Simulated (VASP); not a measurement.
# Rb2Pd (Fmmm) in VASP: single point with PBEsol

Aim: the single point of Rb2Pd with PBEsol.

Program: VASP 6.6.1. These are calculated values, not measurements. Logs are shortened: lines on timing, memory, paths and dates and some standing lists are left out, and cuts for length are marked.

## 1. The cell of the first run

It takes space group Fmmm (No. 69, orthorhombic). Conventional cell: a = 7.374 Å, b = 8.171 Å, c = 8.370 Å, α = 90.00°, β = 90.00°, γ = 90.00°. Rb (site symmetry 222) has 4 Pd at 3.46 Å and 6 Rb at 3.69 to 4.19 Å within 4.5 Å. Pd (site symmetry mmm) has 8 Rb at 3.46 Å within 4.5 Å.

## 2. Single point, PBEsol

Input file INCAR:

```
SYSTEM = Rb2Pd
PREC = Accurate ; ENCUT = 520
EDIFF = 1E-6 ; ISMEAR = 0
SIGMA = 0.05 ; LREAL = .False.
LASPH = .True. ; NELM = 60
ALGO = Normal ; ISIF = 2
LWAVE = .False. ; LCHARG = .False.
GGA = PS ; NBANDS = 21
```

Input file KPOINTS:

```
Automatic mesh
0
Gamma
  6 6 6
  0 0 0
```

Input file POSCAR:

```
Rb2Pd
1.0
    0.0000000000      4.0854244235      4.1850689217
    3.6868464310      0.0000000000      4.1850689217
    3.6868464310      4.0854244235      0.0000000000
Rb Pd
2 1
Direct
    0.2500000000      0.2500000000      0.2500000000
    0.7500000000      0.7500000000      0.7500000000
    0.0000000000      0.0000000000      0.0000000000
```

Potentials or basis: VASP PAW PBE potentials, release 64 (Rb_sv, Pd).

The run is started by

```console
$ cat potpaw_PBE.64/Rb_sv/POTCAR potpaw_PBE.64/Pd/POTCAR > POTCAR
$ mpirun -np 1 vasp_std > vasp.out
```

OUTCAR:

```text
SYSTEM = Rb2Pd
   PREC = Accurate
   ENCUT = 520
   EDIFF = 1E-6
   ISMEAR = 0
   LREAL = .False.
   LASPH = .True.
   NELM = 60
   ISIF = 2
   GGA = PS

 ion  position               nearest neighbor table
   1  0.250  0.250  0.250-   3 3.46   3 3.46   3 3.46   3 3.46   2 3.69   2 3.69   2 4.09   2 4.09
                             2 4.19   2 4.19
   2  0.750  0.750  0.750-   3 3.46   3 3.46   3 3.46   3 3.46   1 3.69   1 3.69   1 4.09   1 4.09
                             1 4.19   1 4.19
   3  0.000  0.000  0.000-   2 3.46   2 3.46   2 3.46   1 3.46   1 3.46   1 3.46   2 3.46   1 3.46

  LATTYP: Found a face centered orthorhombic cell.
 ALAT       =     7.3736928620
 B/A-ratio  =     1.1081081081
 C/A-ratio  =     1.1351351351

  Lattice vectors:

 A1 = (   0.0000000000,   4.0854244235,   4.1850689217)
 A2 = (   3.6868464310,   0.0000000000,   4.1850689217)
 A3 = (   3.6868464310,   4.0854244235,   0.0000000000)

Analysis of symmetry for initial positions (statically):
=====================================================================
 Subroutine PRICEL returns:
 Original cell was already a primitive cell.

 Routine SETGRP: Setting up the symmetry group for a
 face centered orthorhombic supercell.

 Subroutine GETGRP returns: Found  8 space group operations
 (whereof  8 operations were pure point group operations)
 out of a pool of  8 trial point group operations.

The static configuration has the point symmetry D_2h.

Analysis of symmetry for dynamics (positions and initial velocities):
=====================================================================
 Subroutine PRICEL returns:
 Original cell was already a primitive cell.

 Routine SETGRP: Setting up the symmetry group for a
 face centered orthorhombic supercell.

 Subroutine GETGRP returns: Found  8 space group operations
 (whereof  8 operations were pure point group operations)
 out of a pool of  8 trial point group operations.

The dynamic configuration has the point symmetry D_2h.

 Subroutine INISYM returns: Found  8 space group operations
 (whereof  8 operations are pure point group operations),
 and found     1 'primitive' translations

----------------------------------------------------------------------------------------

                                     Primitive cell

  volume of cell :     126.0738

  direct lattice vectors                    reciprocal lattice vectors
     0.000000000  4.085424424  4.185068922    -0.135617257  0.122386305  0.119472345
     3.686846431  0.000000000  4.185068922     0.135617257 -0.122386305  0.119472345
     3.686846431  4.085424424  0.000000000     0.135617257  0.122386305 -0.119472345

  length of vectors
     5.848546366  5.577422208  5.503047276     0.218275261  0.218275261  0.218275261

  position of ions in fractional coordinates (direct lattice)
     0.250000000  0.250000000  0.250000000
     0.750000000  0.750000000  0.750000000
     0.000000000  0.000000000  0.000000000

  ion indices of the primitive-cell ions
   primitive index   ion index
                 1           1
                 2           2
                 3           3

----------------------------------------------------------------------------------------

 KPOINTS: Automatic mesh

Automatic generation of k-mesh.
 Grid dimensions read from file:
 generate k-points for:    6    6    6

 Generating k-lattice:

  Cartesian coordinates                     Fractional coordinates (reciprocal lattice)
    -0.022602876  0.020397718  0.019912058     0.166666667  0.000000000 -0.000000000
     0.022602876 -0.020397718  0.019912058     0.000000000  0.166666667  0.000000000
     0.022602876  0.020397718 -0.019912058    -0.000000000  0.000000000  0.166666667

  Length of vectors
     0.036379210  0.036379210  0.036379210

  Shift w.r.t. Gamma in fractional coordinates (k-lattice)
     0.000000000  0.000000000  0.000000000

 Subroutine IBZKPT returns following result:
 ===========================================

 Found     46 irreducible k-points:

 Following reciprocal coordinates:
            Coordinates               Weight
  0.000000  0.000000  0.000000      1.000000
  0.166667  0.000000  0.000000      8.000000
  0.333333  0.000000  0.000000      8.000000
  0.500000  0.000000 -0.000000      4.000000
  0.166667  0.166667  0.000000      2.000000
  0.333333  0.166667  0.000000      8.000000
[... 16 lines left out ...]
 -0.166667  0.166667  0.166667      8.000000
  0.500000  0.333333  0.166667      4.000000
 [... further k-points ...]
   k-points           NKPTS =     46   k-points in BZ     NKDIM =     46   number of bands    NBANDS=     21
   number of dos      NEDOS =    301   number of ions     NIONS =      3
   total plane-waves  NPLWV =  84672
   dimension x,y,z NGX =    48 NGY =   42 NGZ =   42
   dimension x,y,z NGXF=    96 NGYF=   84 NGZF=   84
   ions per type =               2   1
   NGX,Y,Z   is equivalent  to a cutoff of  13.64, 12.52, 12.69 a.u.
   NGXF,Y,Z  is equivalent  to a cutoff of  27.29, 25.04, 25.38 a.u.
 SYSTEM =  Rb2Pd
   PREC   = accura    normal or accurate (medium, high low for compatibility)
   ISTART =      0    job   : 0-new  1-cont  2-samecut
   ICHARG =      2    charge: 1-file 2-atom 10-const
   ISPIN  =      1    spin polarized calculation?
   LNONCOLLINEAR =      F non collinear calculations
   LSORBIT =      F    spin-orbit coupling
   LASPH  =      T    aspherical Exc in radial PAW
   ENCUT  =  520.0 eV  38.22 Ry    6.18 a.u.  10.87 10.37 10.23*2*pi/ulx,y,z
   NELM   =     60;   NELMIN=  2; NELMDL= -5     # of ELM steps
   EDIFF  = 0.1E-05   stopping-criterion for ELM
   LREAL  =      F    real-space projection
   EDIFFG = 0.1E-04   stopping-criterion for IOM
   NSW    =      0    number of steps for IOM
   IBRION =     -1    ionic relax: 0-MD 1-quasi-New 2-CG
   NFREE  =      0    steps in history (QN), initial steepest desc. (CG)
   ISIF   =      2    stress and relaxation
   ISYM   =      2    0-nonsym 1-usesym 2-fastsym
   POTIM  = 0.5000    time-step for ionic-motion
   TEBEG  =    0.0;   TEEND  =   0.0 temperature during run
   PSTRESS=    0.0 pullay stress
   NELECT =      28.0000    total number of electrons
   NUPDOWN=      -1.0000    fix difference up-down
   EMIN   =  10.00;   EMAX   =-10.00  energy-range for DOS
   EFERMI =   0.00;   METHOD = LEGACY
   ISMEAR =     0;   SIGMA  =   0.05  broadening in eV -4-tet -1-fermi 0-gaus
   EFERMI_NEDOS =   21; number of points for ismear=-14 and -15
   IALGO  =     38    algorithm
   IMIX   =      4    mixing-type and parameters
     AMIX     =   0.40;   BMIX     =  1.00
     AMIX_MAG =   1.60;   BMIX_MAG =  1.00
  volume/ion in A,a.u.               =      42.02       283.60
  Fermi-wavevector in a.u.,A,eV,Ry     =   0.991408  1.873490 13.373037  0.982890
  Thomas-Fermi vector in A             =   2.123148
   LORBIT       =      0    0 simple, 1 ext, 2 COOP (PROOUT), +10 PAW based schemes
   GGA     = PS    functional components
   LHFCALC =     F    Hartree Fock is set to
   AEXX    =    0.0000 exact exchange contribution
   IVDW    =     0    specifies the selected vdW correction
   LEPSILON=     F    determine dielectric tensor
   LRPA    =     F    only Hartree local field effects (RPA)
 non-spin polarized calculation
 Gauss-broadening in eV      SIGMA  =   0.05
  energy-cutoff  :      520.00
  volume of cell :      126.07
 maximum number of plane-waves:      3421
 NGX is ok and might be reduce to    48
   NGX = 21   NGY = 21   NGZ = 21

 number of electron      28.0000000 magnetization

 Free energy of the ion-electron system (eV)
  ---------------------------------------------------
  ext. energy  EPLUGINS =         0.00000000
  ---------------------------------------------------
  free energy    TOTEN  =        -7.31113778 eV

  energy without entropy =       -7.31113778  energy(sigma->0) =       -7.31113778

 E-fermi :   1.1533     XC(G=0):  -7.5601

 val. band max:        0.9170926715   @ k =   0.0000   0.5000   0.5000
 cond. band min:       1.5993716894   @ k =   0.5000   0.5000   0.0000
 fundamental gap:      0.6822790178
 Fermi energy:         1.1533253468

 k-point     1 :       0.0000    0.0000    0.0000
  band No.  band energies     occupation
      1     -26.4290      2.00000
      2     -26.3231      2.00000
      3     -10.9453      2.00000
      4     -10.6081      2.00000
      5     -10.5523      2.00000
      6     -10.4025      2.00000
[... 13 lines left out ...]
     20       5.7792      0.00000
     21       8.4798      0.00000

 k-point     2 :       0.1667    0.0000    0.0000
  band No.  band energies     occupation
      1     -26.4217      2.00000
      2     -26.3301      2.00000
      3     -10.9037      2.00000
      4     -10.5967      2.00000
      5     -10.5454      2.00000
      6     -10.4194      2.00000
[... 13 lines left out ...]
     20       6.5685      0.00000
     21       7.5127      0.00000

 k-point     3 :       0.3333    0.0000    0.0000
  band No.  band energies     occupation
      1     -26.4020      2.00000
      2     -26.3492      2.00000
      3     -10.7875      2.00000
      4     -10.5650      2.00000
      5     -10.5256      2.00000
      6     -10.4711      2.00000
[... 13 lines left out ...]
     20       6.2521      0.00000
     21       6.7869      0.00000

 k-point     4 :       0.5000    0.0000   -0.0000
  band No.  band energies     occupation
      1     -26.3756      2.00000
      2     -26.3753      2.00000
      3     -10.6253      2.00000
      4     -10.6159      2.00000
      5     -10.5222      2.00000
      6     -10.5107      2.00000
[... 13 lines left out ...]
     20       5.8117      0.00000
     21       6.4818      0.00000

 k-point     5 :       0.1667    0.1667    0.0000
  band No.  band energies     occupation
      1     -26.4247      2.00000
      2     -26.3270      2.00000
      3     -10.9551      2.00000
      4     -10.6166      2.00000
      5     -10.4935      2.00000
      6     -10.4843      2.00000
[... 13 lines left out ...]
     20       6.6364      0.00000
     21       7.3919      0.00000
[... 382 lines left out ...]
     20       6.0323      0.00000
     21       6.7890      0.00000

 k-point    22 :      -0.3333    0.1667    0.1667
  band No.  band energies     occupation
      1     -26.3830      2.00000
      2     -26.3676      2.00000
      3     -10.8394      2.00000
      4     -10.6275      2.00000
      5     -10.5849      2.00000
      6     -10.4066      2.00000
[... 13 lines left out ...]
     20       6.2283      0.00000
     21       6.4598      0.00000

 k-point    23 :      -0.1667    0.1667    0.1667
  band No.  band energies     occupation
      1     -26.3918      2.00000
      2     -26.3594      2.00000
      3     -10.6595      2.00000
      4     -10.6502      2.00000
      5     -10.5983      2.00000
      6     -10.5806      2.00000
[... 13 lines left out ...]
     20       6.6056      0.00000
     21       6.7703      0.00000

 k-point    24 :       0.5000    0.3333    0.1667
  band No.  band energies     occupation
      1     -26.4106      2.00000
      2     -26.3399      2.00000
      3     -10.9923      2.00000
      4     -10.6505      2.00000
      5     -10.5502      2.00000
      6     -10.4653      2.00000
[... 13 lines left out ...]
     20       6.1722      0.00000
     21       6.4358      0.00000

 [... further k-points ...]
[... 5 lines left out ...]
  --------------------------------------------------------------------------------------
  -------------------------------------------------------------------------------------
  Total        0.9845218     -0.3025225     -0.6541355     -0.0000000      0.0000000      0.0000000
  in kB       12.5115487     -3.8445315     -8.3129169     -0.0000000      0.0000000      0.0000000
  external PRESSURE =       0.1180334 kB  Pullay stress =       0.0000000 kB

 VOLUME and BASIS-vectors are now :
 -----------------------------------------------------------------------------
  energy-cutoff  :      520.00
  volume of cell :      126.07
      direct lattice vectors                 reciprocal lattice vectors
     0.000000000  4.085424424  4.185068922    -0.135617257  0.122386305  0.119472345
     3.686846431  0.000000000  4.185068922     0.135617257 -0.122386305  0.119472345
     3.686846431  4.085424424  0.000000000     0.135617257  0.122386305 -0.119472345

 POSITION                                       TOTAL-FORCE (eV/Angst)
 -----------------------------------------------------------------------------------
      1.84342      2.04271      2.09253         0.000000      0.000000      0.000000
      5.53027      6.12814      6.27760        -0.000000      0.000000     -0.000000
      0.00000      0.00000      0.00000        -0.000000     -0.000000     -0.000000
 -----------------------------------------------------------------------------------
    total drift:                               -0.000000     -0.000000      0.000000

  FREE ENERGIE OF THE ION-ELECTRON SYSTEM (eV)
  ---------------------------------------------------
  free  energy   TOTEN  =        -7.3111377837 eV

  energy  without entropy=       -7.3111377837  energy(sigma->0) =       -7.31113778
```

It took 1.8 min on 1 thread of Intel Xeon Platinum 8259CL at 2.50GHz (Skylake/Cascade Lake), shared host; peak memory 0.33 GiB.

Results:

* Free energy: -7.3111 eV
* Pressure: 0.0 GPa
* Band gap on the k mesh: 0.68 eV, indirect (least direct gap 0.76 eV)

Caveat: the cell differs from its parent crystal (strain +e along x and -e along y -0.0500, strain +e along z and -e/2 along x and y +0.0500); the PAW data sets were made with another functional, which shifts forces and pressure a little. A k mesh can miss the band edges.
